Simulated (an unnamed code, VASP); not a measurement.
# Al2O3 (partly crystallised Al2O3) in two plane-wave programs

Aim: how closely do two programs agree when they are given the same cell, functional and k mesh? Of the first pair: The structure shown is the start of the unnamed-code relaxation below; VASP solves that cell, so the two are compared at the walk's first step.

Main program and level: unnamed code; plane waves, with VASP 6.6.1 beside it; PBE.

## 1. Set-up

The cell holds 155 atoms: 62 Al and 93 O. Its edges and angles: a = 11.419 Å, b = 11.221 Å, c = 12.138 Å, α = 87.5°, β = 90.1°, γ = 93.6°. As first built, before any earlier steps moved the atoms or strained the cell (in the runner's words): 155 atoms (62 Al, 93 O) placed at random at 3.6 g/cm^3, melted at 5000 K for 10 ps at fixed volume with the Morse and Coulomb pair potential with partial charges (Pedone, Malavasi, Menziani, Cormack and Segre, J. Phys. Chem. B 110, 11780 (2006)). Quenched from 5000 K to 300 K at 20 K/ps and fixed volume, held 5 ps, then minimised at fixed cell.

## 2. The unnamed code: relaxation, PBE

The unnamed code runs on its PAW soft_1 files.

The two programs are compared at the cell with which this relaxation starts, whose forces are those of its first step.

The input, input.yaml:

```yaml
crystal:
  lattice:
    - [11.41339, -0.35478, -0.00873]
    - [-0.35478, 11.21303, 0.25114]
    - [-0.00873, 0.25114, 12.13524]
  atoms:
    - { symbol: Al, position: [0.27093, 0.78579, 0.2634] }
    - { symbol: Al, position: [0.60728, 0.65892, 0.36196] }
    - { symbol: Al, position: [0.83733, 0.15184, 0.60355] }
    - { symbol: Al, position: [0.99559, 0.81556, 0.48934] }
    - { symbol: Al, position: [0.53852, 0.49511, 0.58429] }
    - { symbol: Al, position: [0.41812, 0.46189, 0.13776] }
    - { symbol: Al, position: [0.76241, 0.26805, 0.911] }
    - { symbol: Al, position: [0.12076, 0.04509, 0.12958] }
    - { symbol: Al, position: [0.47092, 0.1121, 0.86493] }
    - { symbol: Al, position: [0.95526, 0.39254, 0.77031] }
    - { symbol: Al, position: [0.97447, 0.67168, 0.78103] }
    - { symbol: Al, position: [0.81998, 0.65191, 0.60983] }
    - { symbol: Al, position: [0.59916, 0.59814, 0.00695] }
    - { symbol: Al, position: [0.3631, 0.54264, 0.44959] }
    - { symbol: Al, position: [0.67136, 0.52123, 0.77035] }
    - { symbol: Al, position: [0.15761, 0.97961, 0.37723] }
    - { symbol: Al, position: [0.88864, 0.04906, 0.3292] }
    - { symbol: Al, position: [0.81601, 0.40988, 0.59851] }
    - { symbol: Al, position: [0.49402, 0.75765, 0.14536] }
    - { symbol: Al, position: [0.47731, 0.3672, 0.88334] }
    - { symbol: Al, position: [0.65379, 0.00703, 0.74291] }
    - { symbol: Al, position: [0.93293, 0.04304, 0.85393] }
    - { symbol: Al, position: [0.18652, 0.18567, 0.81168] }
    - { symbol: Al, position: [0.55267, 0.75775, 0.61915] }
    - { symbol: Al, position: [0.5637, 0.24557, 0.11253] }
    - { symbol: Al, position: [0.84307, 0.89235, 0.64979] }
    - { symbol: Al, position: [0.09937, 0.0449, 0.62679] }
    - { symbol: Al, position: [0.18976, 0.45812, 0.86179] }
    - { symbol: Al, position: [0.77216, 0.26183, 0.36302] }
    - { symbol: Al, position: [0.30149, 0.68301, 0.99898] }
[... 119 atom lines left out ...]
    - { symbol: O, position: [0.5254, 0.12204, 0.20842] }
    - { symbol: O, position: [0.3029, 0.55613, 0.10343] }
    - { symbol: O, position: [0.13363, 0.40261, 0.23221] }
    - { symbol: O, position: [0.31111, 0.06445, 0.10577] }
    - { symbol: O, position: [0.99838, 0.16464, 0.58139] }
    - { symbol: O, position: [0.6708, 0.62997, 0.87429] }
kpoints:
  mp_grid: { grid: [1, 1, 1] }
hamiltonian:
  xc: pbe
  pseudopotentials: { kind: paw, paw: { folder: soft_1 } }
scf:
  occupations: { method: fixed }
output:
  forces: true
  eigenvalues: true
  stress: true
relax:
  f_tol: 0.05
  max_steps: 70
```

Launch:

```
$ dft run input.yaml --threads 4 --pin off --max-ram 8192MiB --backend cpu --events-out ev --progress --plain --runs-dir out
```

Numbers of over 12 decimals in the logs are rounded to 6 here.

The program printed:

```text
Warning: output.stress: scf.convergence.dr2_threshold = 1e-7 eV (the SCF's general default) is looser than the 1.08e-8 eV advised for a printed stress (1e-10 eV for each atom of the cell: 155, of which 108 are counted). What an SCF threshold leaves in a stress goes as its square root, and in the free energy as the threshold itself, and one threshold admits the most on a small cell: [figures from the program's tests c [...]
Engine: dft, x86_64-unknown-linux-gnu
Pseudopotentials: kind: paw
Pseudopotential: Al, paw, valence charge 3, recommended cutoff 420 eV (normal), soft_1/Al.paw
Pseudopotential: O, paw, valence charge 6, recommended cutoff 420 eV (normal), soft_1/O.paw
Functional definition: PBE
  parameter kappa = 0.804
  parameter beta = 0.066725
  exchange = pbe_x(kappa = kappa, mu = beta*pi^2/3)
  correlation = pbe_c(beta = beta)
Crystal: 155 atoms, lattice volume = 1550.805 Å³
Basis set: ecut = 420 eV, 30281 PW (Γ), exchange–correlation on 160×160×180 points (8 copies of the dense FFT grid, shifted against one another)
Bands: 527, of which v1, the nominal top of the filled ones, is band 372 counted from 1 (371 counted from 0)
Symmetry: 1 space group operations
Space group: P1 (ITA 1), of the structure as read, at distance tolerance 1.2e-4 Å
k-points: 1
Non-local potential: Al, projectors of the file, l = 0: 2, l = 1: 2, l = 2: 1
Non-local potential: O, projectors of the file, l = 0: 2, l = 1: 2, l = 2: 1
PAW form: soft (Blöchl's): semilocal exchange-correlation on the pseudo side does not see the compensation charge
PAW one-centre angular grid: Al, 110 points (default); XC on 64 Gauss nodes
PAW one-centre angular grid: O, 110 points (default); XC on 64 Gauss nodes
Initial density: superposition of atomic densities (chi_scale 0.1, normalization cell, long waves kept (reshape's long-wave potential 0.08 eV rms))
Initial wavefunctions: pseudopotential atomic-orbital guess
Functional: x = pbe(κ = 0.804, μ = 0.219515), c = pbe(β = 0.066725)
SCF iter   1: F=—  HF=-86371.431097 eV  |F-HF|=—  |Δ(HF+E_count)|=         —  Δρ=1.20e-1  dr2=2.28e2  ethr=3.10e-3  ⟨swp⟩=4.0  Hψ=1762  notcnv=0  defer=153
preconditioner: auto → Resta (q_TF=auto, 2.414 Å⁻¹)  ε∞=3.3  [insulator: Δε(μ)=5.135 eV  Ē_g=16.866 eV  n_scr=372 (ndim 8)  ℏωp=25.7 eV  f_vac=0.000  ε∞_Penn≈3.3]
SCF iter   2: F=—  HF=-86313.748493 eV  |F-HF|=—  |Δ(HF+E_count)|=    5.77e1  Δρ=4.36e-2  dr2=1.46e1  ethr=3.10e-3  ⟨swp⟩=3.0  Hψ=987  notcnv=0  defer=153
SCF iter   3: F=—  HF=-86311.938835 eV  |F-HF|=—  |Δ(HF+E_count)|=    1.81e0  Δρ=2.20e-2  dr2=4.91e0  ethr=1.97e-3  ⟨swp⟩=2.0  Hψ=609  notcnv=0  defer=153
SCF iter   4: F=—  HF=-86311.777219 eV  |F-HF|=—  |Δ(HF+E_count)|=   1.62e-1  Δρ=3.83e-3  dr2=1.61e-1  ethr=6.60e-4  ⟨swp⟩=4.0  Hψ=754  notcnv=0  defer=153
SCF iter   5: F=—  HF=-86311.764673 eV  |F-HF|=—  |Δ(HF+E_count)|=   1.25e-2  Δρ=1.31e-3  dr2=1.62e-2  ethr=2.17e-5  ⟨swp⟩=3.0  Hψ=745  notcnv=0  defer=153
SCF iter   6: F=—  HF=-86311.781953 eV  |F-HF|=—  |Δ(HF+E_count)|=   1.73e-2  Δρ=3.92e-4  dr2=2.07e-3  ethr=2.17e-6  ⟨swp⟩=2.0  Hψ=888  notcnv=0  defer=153
SCF iter   7: F=—  HF=-86311.783103 eV  |F-HF|=—  |Δ(HF+E_count)|=   1.15e-3  Δρ=1.88e-4  dr2=4.88e-4  ethr=2.78e-7  ⟨swp⟩=2.0  Hψ=753  notcnv=0  defer=153
SCF iter   8: F=-86311.783207 eV  HF=-86311.783182 eV  |F-HF|=2.50e-5  |Δ(HF+E_count)|=   7.86e-5  Δρ=4.12e-5  dr2=3.56e-5  ethr=8.40e-9  ⟨swp⟩=21.0  Hψ=3959  notcnv=0
SCF 1 converged in 8 iterations: F = -86311.783207 eV  dr2 = 3.56e-5
  greatest PAW one-centre occupation: 0.863 electrons in one spin orbital (limit 2), on the O atom at site 78 (counted from 0), in its partial waves of l = 0
relax step   1: F+E_penalty+E_count = -86311.78320699 eV  Δ(F+E_penalty+E_count) = +0.000e0 eV  max|allowed force component| = 4.902e-1 eV/Å  Δτ_max = 0.0000 Å  (8 SCF iters, dr2 threshold 6.25e-5 eV, accepted)
Initial density: handed on by an earlier stage of this run
Initial wavefunctions: those handed on with the density
[...]
- { symbol: Al, position: [0.699953, 0.900865, 0.469786] }
    - { symbol: Al, position: [0.655339, 0.00374079, 0.225055] }
    - { symbol: Al, position: [0.311050, 0.958935, 0.995715] }
    - { symbol: Al, position: [0.030277, 0.294598, 0.988442] }
    - { symbol: Al, position: [0.633487, 0.259458, 0.726275] }
    - { symbol: Al, position: [0.375585, 0.088417, 0.246468] }
    - { symbol: Al, position: [0.777777, 0.753453, 0.889745] }
    - { symbol: Al, position: [0.217321, 0.817786, 0.770514] }
    - { symbol: Al, position: [0.481423, 0.838589, 0.860829] }
    - { symbol: Al, position: [0.305289, 0.214915, 0.021724] }
    - { symbol: Al, position: [0.347404, 0.345893, 0.702035] }
    - { symbol: Al, position: [0.137503, 0.535810, 0.105174] }
    - { symbol: Al, position: [0.358716, 0.603900, 0.729889] }
    - { symbol: Al, position: [0.056216, 0.803466, 0.983526] }
    - { symbol: O, position: [0.886580, 0.392282, 0.919554] }
    - { symbol: O, position: [0.147177, 0.840153, 0.467629] }
    - { symbol: O, position: [0.840584, 0.757843, 0.744902] }
    - { symbol: O, position: [0.552111, 0.371866, 0.204654] }
    - { symbol: O, position: [0.664586, 0.888369, 0.636326] }
    - { symbol: O, position: [0.798130, 0.040531, 0.495414] }
    - { symbol: O, position: [0.921676, 0.909866, 0.930951] }
    - { symbol: O, position: [0.646880, 0.620009, 0.646200] }
    - { symbol: O, position: [0.308226, 0.100752, 0.893221] }
    - { symbol: O, position: [0.469863, 0.474877, 0.750145] }
    - { symbol: O, position: [0.828502, 0.513291, 0.719447] }
    - { symbol: O, position: [0.994791, 0.661744, 0.621511] }
    - { symbol: O, position: [0.466657, 0.738334, 0.747628] }
    - { symbol: O, position: [0.815419, 0.285347, 0.508066] }
    - { symbol: O, position: [0.481718, 0.991628, 0.750526] }
    - { symbol: O, position: [0.906097, 0.654589, 0.921090] }
    - { symbol: O, position: [0.510601, 0.750456, 0.296738] }
    - { symbol: O, position: [0.476625, 0.229496, 0.986474] }
    - { symbol: O, position: [0.237327, 0.705175, 0.666173] }
    - { symbol: O, position: [0.959449, 0.033318, 0.137751] }
    - { symbol: O, position: [0.648012, 0.392613, 0.633234] }
    - { symbol: O, position: [0.543014, 0.591465, 0.154278] }
    - { symbol: O, position: [0.538914, 0.506096, 0.430982] }
    - { symbol: O, position: [0.328431, 0.728870, 0.396743] }
[...]
- { symbol: O, position: [0.652983, 0.137913, 0.627200] }
    - { symbol: O, position: [0.153273, 0.934207, 0.021305] }
    - { symbol: O, position: [0.536456, 0.114371, 0.203800] }
    - { symbol: O, position: [0.303101, 0.556260, 0.100603] }
    - { symbol: O, position: [0.136472, 0.415853, 0.240992] }
    - { symbol: O, position: [0.317137, 0.069074, 0.106507] }
    - { symbol: O, position: [0.993368, 0.160353, 0.582360] }
    - { symbol: O, position: [0.670740, 0.623989, 0.872984] }
```

Wall time 2.3 min (4 threads of Intel Xeon Platinum 8488C (Sapphire Rapids), shared host); peak memory 2.4 GiB.

## 3. VASP: single point, PBE, start cell, pair 1

The same cell, functional and mesh now go to VASP, with its own data sets.

Lines of VASP's logs that name or quote its potential files are left out.

The input, INCAR:

```
SYSTEM = Al2O3
PREC = Accurate
ENCUT = 520
EDIFF = 1E-06
NELM = 120
ISMEAR = 0
SIGMA = 0.01
LREAL = Auto
ALGO = Normal
GGA = PE
NBANDS = 480
LORBIT = 11
LWAVE = .FALSE.
LCHARG = .FALSE.
ISIF = 2
LASPH = .TRUE.
GGA_COMPAT = .FALSE.
EFERMI = MIDGAP
```

The input, POSCAR:

```
Al2O3
1.0
   11.4133900000     -0.3547800000     -0.0087300000
   -0.3547800000     11.2130300000      0.2511400000
   -0.0087300000      0.2511400000     12.1352400000
Al O
62 93
Direct
    0.2709257711      0.7857883879      0.2634000058
    0.6072805926      0.6589162200      0.3619641095
    0.8373269411      0.1518405183      0.6035460886
    0.9955865024      0.8155619904      0.4893410622
    0.5385216028      0.4951131807      0.5842866371
    0.4181203505      0.4618861862      0.1377601180
    0.7624074229      0.2680540122      0.9110027269
    0.1207641613      0.0450904920      0.1295837779
    0.4709223883      0.1120976927      0.8649321264
    0.9552630569      0.3925391614      0.7703067398
    0.9744709718      0.6716805553      0.7810328660
    0.8199761474      0.6519074977      0.6098304066
    0.5991618287      0.5981367868      0.0069479145
    0.3631035033      0.5426375953      0.4495907694
    0.6713557988      0.5212256065      0.7703482039
    0.1576077475      0.9796084501      0.3772283902
    0.8886386024      0.0490586023      0.3292013374
    0.8160101550      0.4098797366      0.5985119842
    0.4940222331      0.7576510872      0.1453565253
    0.4773065579      0.3671975094      0.8833404946
    0.6537915665      0.0070256431      0.7429060472
    0.9329327401      0.0430418999      0.8539291320
    0.1865228610      0.1856705939      0.8116773160
    0.5526701554      0.7577508671      0.6191491275
    0.5636981747      0.2455740058      0.1125274514
    0.8430676237      0.8923471449      0.6497898615
    0.0993658098      0.0448977694      0.6267936883
    0.1897643600      0.4581183810      0.8617880481
    0.7721597414      0.2618274462      0.3630159444
    0.3014913502      0.6830070414      0.9989832612
[... 119 atom lines left out ...]
    0.5254019650      0.1220418829      0.2084208603
    0.3028991619      0.5561285868      0.1034324971
    0.1336295009      0.4026111781      0.2322125326
    0.3111073878      0.0644528654      0.1057687590
    0.9983787392      0.1646384005      0.5813868171
    0.6708028690      0.6299740324      0.8742920973
```

The input, KPOINTS:

```
Automatic mesh
0
Gamma
1 1 1
0 0 0
```

Potentials, in the order of the species: Al and O (PBE family, release 64).

Launch:

```
$ export OMP_NUM_THREADS=3
$ mpirun -np 1 vasp_gam
```

The program printed:

```text
[banner, memory and clock lines left out]
running    1 mpi-ranks, on    1 nodes
[...]
Offloading initialized ...    1 GPUs detected
[...]
LDA part: xc-table for (Slater+PW92), standard interpolation
 POSCAR, INCAR and KPOINTS ok, starting setup
[...]
entering main loop
       N       E                     dE             d eps       ncg     rms          rms(c)
DAV:   1     0.625298174548E+04    0.62530E+04   -0.43953E+05   968   0.154E+03
DAV:   2    -0.742141801071E+03   -0.69951E+04   -0.67710E+04  1184   0.363E+02
DAV:   3    -0.126875377120E+04   -0.52661E+03   -0.52276E+03  1144   0.104E+02
DAV:   4    -0.127785729617E+04   -0.91035E+01   -0.90656E+01  1136   0.152E+01
[...]
DAV:  17    -0.114168326595E+04    0.14132E-05   -0.13835E-05  1232   0.100E-02    0.102E-02
DAV:  18    -0.114168326532E+04    0.63541E-06   -0.11837E-05  1080   0.616E-03    0.407E-03
DAV:  19    -0.114168326483E+04    0.49302E-06   -0.16414E-06   616   0.266E-03
   1 F= -.11416833E+04 E0= -.11416833E+04  d E =0.000000E+00
```

Hardware: 1 × NVIDIA H100 80GB HBM3 (shared with other runs) with 1 MPI rank × 3 threads of AMD EPYC 7R13 (Zen 3), shared host.

OUTCAR, selected parts (step 3):

```text
  FREE ENERGIE OF THE ION-ELECTRON SYSTEM (eV)
  ---------------------------------------------------
  free  energy   TOTEN  =     -1141.6832648259 eV

  energy  without entropy=    -1141.6832648259  energy(sigma->0) =    -1141.68326483
```

The run ends at a pressure of -10.96 GPa, with forces up to 0.63 eV/Å.

## 4. Comparison

Known differences besides the potentials themselves: fixed occupations in the unnamed code, narrow Gaussian smearing in VASP; the cutoff is 420 eV in the unnamed code and 520 eV in VASP (PREC = Accurate, projectors in real space). Total energies have different zeros and are not compared.

Forces on 10 of the 155 atoms, those with the largest forces and the largest differences (eV/Å; atoms numbered as in POSCAR):

```
atom        unnamed x, y, z           VASP x, y, z
Al18  -0.085, 0.032, -0.113  -0.091, 0.030, -0.137
Al49   0.069, 0.155, -0.122   0.076, 0.133, -0.117
Al50  0.058, -0.058, -0.070  0.037, -0.054, -0.080
O106   0.214, -0.258, 0.255   0.218, -0.261, 0.243
O107  -0.171, 0.125, -0.409  -0.172, 0.125, -0.407
O110   0.096, -0.388, 0.278   0.090, -0.375, 0.282
O117  -0.302, -0.370, 0.194  -0.304, -0.379, 0.195
O124  0.100, -0.292, -0.310  0.101, -0.297, -0.303
O130   -0.221, 0.490, 0.319   -0.216, 0.493, 0.314
O131   0.137, 0.463, -0.415   0.123, 0.455, -0.412
```

The forces differ by 6.2 meV/Å r.m.s., which is 4.2 % of the r.m.s. force of 0.147 eV/Å (both taken over all components).

## 5. The unnamed code: relaxation, PBE

This run makes the geometry at which the two programs are then compared.

The structure compared here is the end of the unnamed-code relaxation.

This is the run of step 2 again, met here at its other cell.

## 6. VASP: single point, PBE, relaxed atoms in a fixed cell, pair 2

The same cell, functional and mesh now go to VASP, with its own data sets.

INCAR, as its differences from that of step 3:

```diff
@@ -2,3 +2,3 @@
 PREC = Accurate
-ENCUT = 520
+ENCUT = 600
 EDIFF = 1E-06
```

The input, POSCAR:

```
Al2O3
1.0
   11.4133900000     -0.3547800000     -0.0087300000
   -0.3547800000     11.2130300000      0.2511400000
   -0.0087300000      0.2511400000     12.1352400000
Al O
62 93
Direct
    0.2726400000      0.7976000000      0.2636400000
    0.5958500000      0.6502800000      0.3707400000
    0.8331500000      0.1535100000      0.6059100000
    0.9892700000      0.8300600000      0.4854100000
    0.5359300000      0.4905200000      0.5881600000
    0.4172800000      0.4596000000      0.1271600000
    0.7641900000      0.2652200000      0.9135400000
    0.1250300000      0.0489500000      0.1262400000
    0.4739600000      0.1115600000      0.8660100000
    0.9528000000      0.3894900000      0.7720700000
    0.9807700000      0.6703100000      0.7821300000
    0.8241700000      0.6506700000      0.6150400000
    0.5960100000      0.5945500000      0.0035000000
    0.3494500000      0.5108200000      0.4665400000
    0.6743100000      0.5156200000      0.7692200000
    0.1494300000      0.9938300000      0.3749000000
    0.8630900000      0.0375800000      0.3547500000
    0.8145200000      0.4088600000      0.5960200000
    0.4930800000      0.7516400000      0.1500100000
    0.4794800000      0.3654100000      0.8811700000
    0.6519000000      0.0055400000      0.7432800000
    0.9340900000      0.0471500000      0.8498900000
    0.1862600000      0.1851400000      0.8160500000
    0.5543400000      0.7502200000      0.6238600000
    0.5713200000      0.2400400000      0.1111600000
    0.8423800000      0.8914100000      0.6522400000
    0.0972200000      0.0428100000      0.6295700000
    0.1900300000      0.4587700000      0.8579100000
    0.7761200000      0.2693200000      0.3616800000
    0.3023000000      0.6825300000      0.9974800000
[... 119 atom lines left out ...]
    0.5364600000      0.1143700000      0.2038000000
    0.3031000000      0.5562600000      0.1006000000
    0.1364700000      0.4158500000      0.2409900000
    0.3171400000      0.0690700000      0.1065100000
    0.9933700000      0.1603500000      0.5823600000
    0.6707400000      0.6239900000      0.8729800000
```

KPOINTS is that of step 3.

The program printed:

```text
[... set-up lines as in an earlier step ...]
 entering main loop
       N       E                     dE             d eps       ncg     rms          rms(c)
DAV:   1     0.679180590681E+04    0.67918E+04   -0.47757E+05   968   0.173E+03
DAV:   2    -0.693853597751E+03   -0.74857E+04   -0.72222E+04  1184   0.383E+02
DAV:   3    -0.127407493346E+04   -0.58022E+03   -0.57605E+03  1152   0.110E+02
DAV:   4    -0.128424273827E+04   -0.10168E+02   -0.10129E+02  1136   0.161E+01
[...]
DAV:  17    -0.114295264309E+04    0.17216E-05   -0.21609E-05  1152   0.122E-02    0.876E-03
DAV:  18    -0.114295264293E+04    0.15954E-06   -0.11265E-05  1064   0.581E-03    0.388E-03
DAV:  19    -0.114295264224E+04    0.69130E-06   -0.12488E-06   640   0.262E-03
   1 F= -.11429526E+04 E0= -.11429526E+04  d E =0.000000E+00
```

Parts of OUTCAR (step 6):

```text
  FREE ENERGIE OF THE ION-ELECTRON SYSTEM (eV)
  ---------------------------------------------------
  free  energy   TOTEN  =     -1142.9526422397 eV

  energy  without entropy=    -1142.9526422397  energy(sigma->0) =    -1142.95264224
```

The run ends at a pressure of -6.74 GPa, with forces up to 0.038 eV/Å.

## 7. Differences

What differs besides the data sets and the points named for the pairs above, as far as they apply: the cutoff is 420 eV in the unnamed code and 600 eV in VASP (PREC = Accurate, projectors in real space). Total energies have different zeros and are not compared.

Compared:

```
              quantity  unnamed  VASP  difference
        pressure (GPa)   -6.41  -6.74       +0.33
gap on the k mesh (eV)   3.647  3.628      +0.018
```

The largest component of a force difference here is 27 meV/Å. A gap on the mesh is an upper bound, since the band edges may lie between its points.

## 8. What came out

| Quantity | Value |
| --- | --- |
| r.m.s. force difference (single point, PBE, start cell, pair 1) | 6.2 meV/Å |
| difference in gap on the k mesh (single point, PBE, relaxed atoms in a fixed cell, pair 2) | 0.018 eV |
| r.m.s. force difference (single point, PBE, relaxed atoms in a fixed cell, pair 2) | 6.6 meV/Å |

**Reading.** The r.m.s. force difference is 6.6 meV/Å (single point, PBE, relaxed atoms in a fixed cell, pair 2), within the 12 meV/Å picked in this series as the mark of a large difference. Such differences can come from data sets, numerical settings and the points named under the comparisons, not from the functional's error against experiment.

[Lines on the potential files, build, host, timing and source positions are cut from VASP's logs without a mark.]

[Logs are printed without paths, hosts, clocks, repeated set-up lines and the standing remarks that a program may print on its own settings, such as how far it seeks lower states.]

[Hosts, paths, dates, database ids (printed as entryN), source tags and the programs' standing remarks are cut or masked in the printed files.]

[VASP runs that did not converge can be left out without a line of their own.]
